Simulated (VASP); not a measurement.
# TiCuO3 (P4/mmm) in VASP: single point with PBEsol

Aim: the single point of TiCuO3 with PBEsol.

Everything below comes from runs of VASP 6.6.1. Logs are shortened: lines on timing, memory, paths and dates and some standing lists are left out, and cuts for length are marked.

### 1 The cell of the first run

Symmetry: P4/mmm, No. 123, tetragonal system. The conventional cell has a = 4.014 Å, b = 4.014 Å, c = 3.778 Å, α = 90.00°, β = 90.00°, γ = 90.00°. Ti (site symmetry 4/mmm) has 6 O at 1.89 to 2.01 Å within 2.5 Å. Cu (site symmetry 4/mmm) has 4 O at 2.01 Å within 2.7 Å. O (site symmetry mmm) has 2 Ti at 2.01 Å and 2 Cu at 2.01 Å and 8 O at 2.76 to 2.84 Å within 2.9 Å. O (site symmetry 4/mmm) has 2 Ti at 1.89 Å within 2.5 Å.

### 2 Single point, PBEsol

The input, INCAR:

```
  PREC = Accurate
  ENCUT = 600
  EDIFF = 1E-6
  ISMEAR = -1
  SIGMA = 0.15
  LREAL = F
  LASPH = T
  NELM = 120
  ALGO = Normal
  ISIF = 2
  LWAVE = F
  LCHARG = F
  GGA = PS
  NBANDS = 28
  GGA_COMPAT = F
```

The input, KPOINTS:

```
regular mesh
0
Gamma
  5 5 6
```

The input, POSCAR:

```
TiCuO3
1.0
    4.0139390000      0.0000000000      0.0000000000
    0.0000000000      4.0139390000      0.0000000000
    0.0000000000      0.0000000000      3.7776720000
Ti Cu O
1 1 3
Direct
    0.5000000000      0.5000000000      0.5000000000
    0.0000000000      0.0000000000      0.5000000000
    0.5000000000      0.0000000000      0.5000000000
    0.0000000000      0.5000000000      0.5000000000
    0.5000000000      0.5000000000      0.0000000000
```

Potentials or basis: VASP PAW PBE potentials, release 64 (Ti_sv, Cu, O).

Run with:

```console
$ cat potpaw_PBE.64/Ti_sv/POTCAR potpaw_PBE.64/Cu/POTCAR potpaw_PBE.64/O/POTCAR > POTCAR
$ mpirun -np 1 vasp_std > vasp.out
```

OUTCAR:

```text
PREC = Accurate
   ENCUT = 600
   EDIFF = 1E-6
   ISMEAR = -1
   LREAL = F
   LASPH = T
   NELM = 120
   ISIF = 2
   GGA = PS

 ion  position               nearest neighbor table
   1  0.500  0.500  0.500-   5 1.89   5 1.89   3 2.01   4 2.01   3 2.01   4 2.01   2 2.84   2 2.84
                             2 2.84   2 2.84
   2  0.000  0.000  0.500-   3 2.01   4 2.01   4 2.01   3 2.01   1 2.84   1 2.84   1 2.84   1 2.84

   3  0.500  0.000  0.500-   1 2.01   2 2.01   1 2.01   2 2.01
   4  0.000  0.500  0.500-   1 2.01   2 2.01   2 2.01   1 2.01
   5  0.500  0.500  0.000-   1 1.89   1 1.89

  LATTYP: Found a simple tetragonal cell.
 ALAT       =     4.0139390000
 C/A-ratio  =     0.9411383681

  Lattice vectors:

 A1 = (   4.0139390000,   0.0000000000,   0.0000000000)
 A2 = (   0.0000000000,   4.0139390000,   0.0000000000)
 A3 = (   0.0000000000,   0.0000000000,   3.7776720000)

Analysis of symmetry for initial positions (statically):
=====================================================================
 Subroutine PRICEL returns:
 Original cell was already a primitive cell.

 Routine SETGRP: Setting up the symmetry group for a
 simple tetragonal supercell.

 Subroutine GETGRP returns: Found 16 space group operations
 (whereof 16 operations were pure point group operations)
 out of a pool of 16 trial point group operations.

The static configuration has the point symmetry D_4h.

Analysis of symmetry for dynamics (positions and initial velocities):
=====================================================================
 Subroutine PRICEL returns:
 Original cell was already a primitive cell.

 Routine SETGRP: Setting up the symmetry group for a
 simple tetragonal supercell.

 Subroutine GETGRP returns: Found 16 space group operations
 (whereof 16 operations were pure point group operations)
 out of a pool of 16 trial point group operations.

The dynamic configuration has the point symmetry D_4h.

 Subroutine INISYM returns: Found 16 space group operations
 (whereof 16 operations are pure point group operations),
 and found     1 'primitive' translations

----------------------------------------------------------------------------------------

                                     Primitive cell

  volume of cell :      60.8647

  direct lattice vectors                    reciprocal lattice vectors
     4.013939000  0.000000000  0.000000000     0.249131838  0.000000000  0.000000000
     0.000000000  4.013939000  0.000000000     0.000000000  0.249131838  0.000000000
     0.000000000  0.000000000  3.777672000     0.000000000  0.000000000  0.264713294

  length of vectors
     4.013939000  4.013939000  3.777672000     0.249131838  0.249131838  0.264713294

  position of ions in fractional coordinates (direct lattice)
     0.500000000  0.500000000  0.500000000
     0.000000000  0.000000000  0.500000000
     0.500000000  0.000000000  0.500000000
     0.000000000  0.500000000  0.500000000
     0.500000000  0.500000000  0.000000000

  ion indices of the primitive-cell ions
   primitive index   ion index
                 1           1
                 2           2
                 3           3
                 4           4
                 5           5

----------------------------------------------------------------------------------------

 KPOINTS: regular mesh

Automatic generation of k-mesh.
 Grid dimensions read from file:
 generate k-points for:    5    5    6

 Generating k-lattice:

  Cartesian coordinates                     Fractional coordinates (reciprocal lattice)
     0.049826368  0.000000000  0.000000000     0.200000000  0.000000000  0.000000000
     0.000000000  0.049826368  0.000000000     0.000000000  0.200000000  0.000000000
     0.000000000  0.000000000  0.044118882     0.000000000  0.000000000  0.166666667

  Length of vectors
     0.049826368  0.049826368  0.044118882

  Shift w.r.t. Gamma in fractional coordinates (k-lattice)
     0.000000000  0.000000000  0.000000000

 Subroutine IBZKPT returns following result:
 ===========================================

 Found     24 irreducible k-points:

 Following reciprocal coordinates:
            Coordinates               Weight
  0.000000  0.000000  0.000000      1.000000
  0.200000  0.000000  0.000000      4.000000
  0.400000  0.000000  0.000000      4.000000
  0.200000  0.200000  0.000000      4.000000
  0.400000  0.200000  0.000000      8.000000
  0.400000  0.400000  0.000000      4.000000
[... 16 lines left out ...]
  0.400000  0.200000  0.500000      8.000000
  0.400000  0.400000  0.500000      4.000000
   k-points           NKPTS =     24   k-points in BZ     NKDIM =     24   number of bands    NBANDS=     28
   number of dos      NEDOS =    301   number of ions     NIONS =      5
   total plane-waves  NPLWV =  30720
   dimension x,y,z NGX =    32 NGY =   32 NGZ =   30
   dimension x,y,z NGXF=    64 NGYF=   64 NGZF=   60
   ions per type =               1   1   3
   NGX,Y,Z   is equivalent  to a cutoff of  13.25, 13.25, 13.20 a.u.
   NGXF,Y,Z  is equivalent  to a cutoff of  26.51, 26.51, 26.40 a.u.
 SYSTEM =  unknown system
   PREC   = accura    normal or accurate (medium, high low for compatibility)
   ISTART =      0    job   : 0-new  1-cont  2-samecut
   ICHARG =      2    charge: 1-file 2-atom 10-const
   ISPIN  =      1    spin polarized calculation?
   LNONCOLLINEAR =      F non collinear calculations
   LSORBIT =      F    spin-orbit coupling
   LASPH  =      T    aspherical Exc in radial PAW
   ENCUT  =  600.0 eV  44.10 Ry    6.64 a.u.   8.02  8.02  7.54*2*pi/ulx,y,z
   NELM   =    120;   NELMIN=  2; NELMDL= -5     # of ELM steps
   EDIFF  = 0.1E-05   stopping-criterion for ELM
   LREAL  =      F    real-space projection
[... 7 lines left out ...]
   TEBEG  =    0.0;   TEEND  =   0.0 temperature during run
   PSTRESS=    0.0 pullay stress
   NELECT =      41.0000    total number of electrons
   NUPDOWN=      -1.0000    fix difference up-down
   EMIN   =  10.00;   EMAX   =-10.00  energy-range for DOS
   EFERMI =   0.00;   METHOD = LEGACY
   ISMEAR =    -1;   SIGMA  =   0.15  broadening in eV -4-tet -1-fermi 0-gaus
   EFERMI_NEDOS =   21; number of points for ismear=-14 and -15
   IALGO  =     38    algorithm
   IMIX   =      4    mixing-type and parameters
     AMIX     =   0.40;   BMIX     =  1.00
     AMIX_MAG =   1.60;   BMIX_MAG =  1.00
  volume/ion in A,a.u.               =      12.17        82.15
  Fermi-wavevector in a.u.,A,eV,Ry     =   1.435096  2.711938 28.021193  2.059500
  Thomas-Fermi vector in A             =   2.554432
   LORBIT       =      0    0 simple, 1 ext, 2 COOP (PROOUT), +10 PAW based schemes
   GGA     = PS    functional components
   LHFCALC =     F    Hartree Fock is set to
   AEXX    =    0.0000 exact exchange contribution
   IVDW    =     0    specifies the selected vdW correction
   LEPSILON=     F    determine dielectric tensor
   LRPA    =     F    only Hartree local field effects (RPA)
 non-spin polarized calculation
  energy-cutoff  :      600.00
  volume of cell :       60.86
 maximum number of plane-waves:      2056
   NGX = 17   NGY = 17   NGZ = 15

 number of electron      41.0000015 magnetization

 Free energy of the ion-electron system (eV)
  ---------------------------------------------------
  ext. energy  EPLUGINS =         0.00000000
  ---------------------------------------------------
  free energy    TOTEN  =       -37.57793930 eV

  energy without entropy =      -37.41329730  energy(sigma->0) =      -37.49561830

 E-fermi :   3.1754     XC(G=0): -10.7203

 val. band max:        3.1711577648   @ k =   0.4000   0.4000   0.5000
 cond. band min:       3.1963763540   @ k =   0.4000   0.4000   0.5000
 fundamental gap:      0.0252185892
 Fermi energy:         3.1754071889

 k-point     1 :       0.0000    0.0000    0.0000
  band No.  band energies     occupation
      1     -53.5530      2.00000
      2     -29.9924      2.00000
      3     -29.9924      2.00000
      4     -29.7253      2.00000
      5     -15.3126      2.00000
      6     -14.5075      2.00000
[... 20 lines left out ...]
     27       7.3349      0.00000
     28      14.1872      0.00000

 k-point     2 :       0.2000    0.0000    0.0000
  band No.  band energies     occupation
      1     -53.5526      2.00000
      2     -30.0129      2.00000
      3     -29.9919      2.00000
      4     -29.7247      2.00000
      5     -15.1408      2.00000
      6     -14.4529      2.00000
[... 20 lines left out ...]
     27       7.8241      0.00000
     28      13.6563      0.00000

 k-point     3 :       0.4000    0.0000    0.0000
  band No.  band energies     occupation
      1     -53.5520      2.00000
      2     -30.0456      2.00000
      3     -29.9910      2.00000
      4     -29.7237      2.00000
      5     -14.8339      2.00000
      6     -14.3725      2.00000
[... 20 lines left out ...]
     27       8.8153      0.00000
     28      11.9903      0.00000

 k-point     4 :       0.2000    0.2000    0.0000
  band No.  band energies     occupation
      1     -53.5522      2.00000
      2     -30.0125      2.00000
      3     -30.0115      2.00000
      4     -29.7240      2.00000
      5     -14.9645      2.00000
      6     -14.3960      2.00000
[... 578 lines left out ...]
     27       9.1412      0.00000
     28      10.5759      0.00000

 k-point    23 :       0.4000    0.2000    0.5000
  band No.  band energies     occupation
      1     -53.5493      2.00000
      2     -30.0402      2.00000
      3     -30.0068      2.00000
      4     -29.8184      2.00000
      5     -14.5565      2.00000
      6     -14.2728      2.00000
[... 20 lines left out ...]
     27      10.6171      0.00000
     28      11.2086      0.00000

 k-point    24 :       0.4000    0.4000    0.5000
  band No.  band energies     occupation
      1     -53.5487      2.00000
      2     -30.0384      2.00000
      3     -30.0380      2.00000
      4     -29.8171      2.00000
      5     -14.2508      2.00000
      6     -14.1724      2.00000
[... 20 lines left out ...]
     27      11.2601      0.00000
     28      11.8501      0.00000

------------------------ aborting loop because EDIFF is reached ----------------------------------------

  FORCE on cell =-STRESS in cart. coord.  units (eV):
  Direction    XX          YY          ZZ          XY          YZ          ZX
  --------------------------------------------------------------------------------------
  -------------------------------------------------------------------------------------
  Total       -2.3310285     -2.3310285     -1.6704293      0.0000000     -0.0000000      0.0000000
  in kB      -61.3609940    -61.3609940    -43.9716646      0.0000000     -0.0000000      0.0000000
  external PRESSURE =     -55.5645509 kB  Pullay stress =       0.0000000 kB

 VOLUME and BASIS-vectors are now :
 -----------------------------------------------------------------------------
  energy-cutoff  :      600.00
  volume of cell :       60.86
      direct lattice vectors                 reciprocal lattice vectors
     4.013939000  0.000000000  0.000000000     0.249131838  0.000000000  0.000000000
     0.000000000  4.013939000  0.000000000     0.000000000  0.249131838  0.000000000
     0.000000000  0.000000000  3.777672000     0.000000000  0.000000000  0.264713294

 POSITION                                       TOTAL-FORCE (eV/Angst)
 -----------------------------------------------------------------------------------
      2.00697      2.00697      1.88884         0.000000      0.000000      0.000000
      0.00000      0.00000      1.88884         0.000000      0.000000      0.000000
      2.00697      0.00000      1.88884         0.000000      0.000000      0.000000
      0.00000      2.00697      1.88884         0.000000      0.000000      0.000000
      2.00697      2.00697      0.00000         0.000000      0.000000      0.000000
 -----------------------------------------------------------------------------------
    total drift:                                0.000000     -0.000000     -0.000000

  FREE ENERGIE OF THE ION-ELECTRON SYSTEM (eV)
  ---------------------------------------------------
  free  energy   TOTEN  =       -37.5779393026 eV

  energy  without entropy=      -37.4132973036  energy(sigma->0) =      -37.49561830
```

Run time: 45 s. Hardware: 1 thread of Intel Xeon Platinum 8375C at 2.90GHz (Ice Lake), shared host; peak memory 0.2 GiB.

Results:

- Free energy: -37.5779 eV
- Pressure: -5.6 GPa
- Band gap on the k mesh: zero (an odd number of electrons rules out a gap without spin polarisation)

Caveat: the cell stands under tension; the PAW data sets were made with another functional, which shifts forces and pressure a little; an odd number of electrons without spin polarisation forces a metal; a magnetic or distorted state may lie lower; semilocal functionals often make such compounds metallic where correlation or magnetic order opens a gap, which also shifts bond lengths. With open d or f shells a metallic result of PBEsol can be an artefact of self-interaction; +U or a hybrid may open a gap.
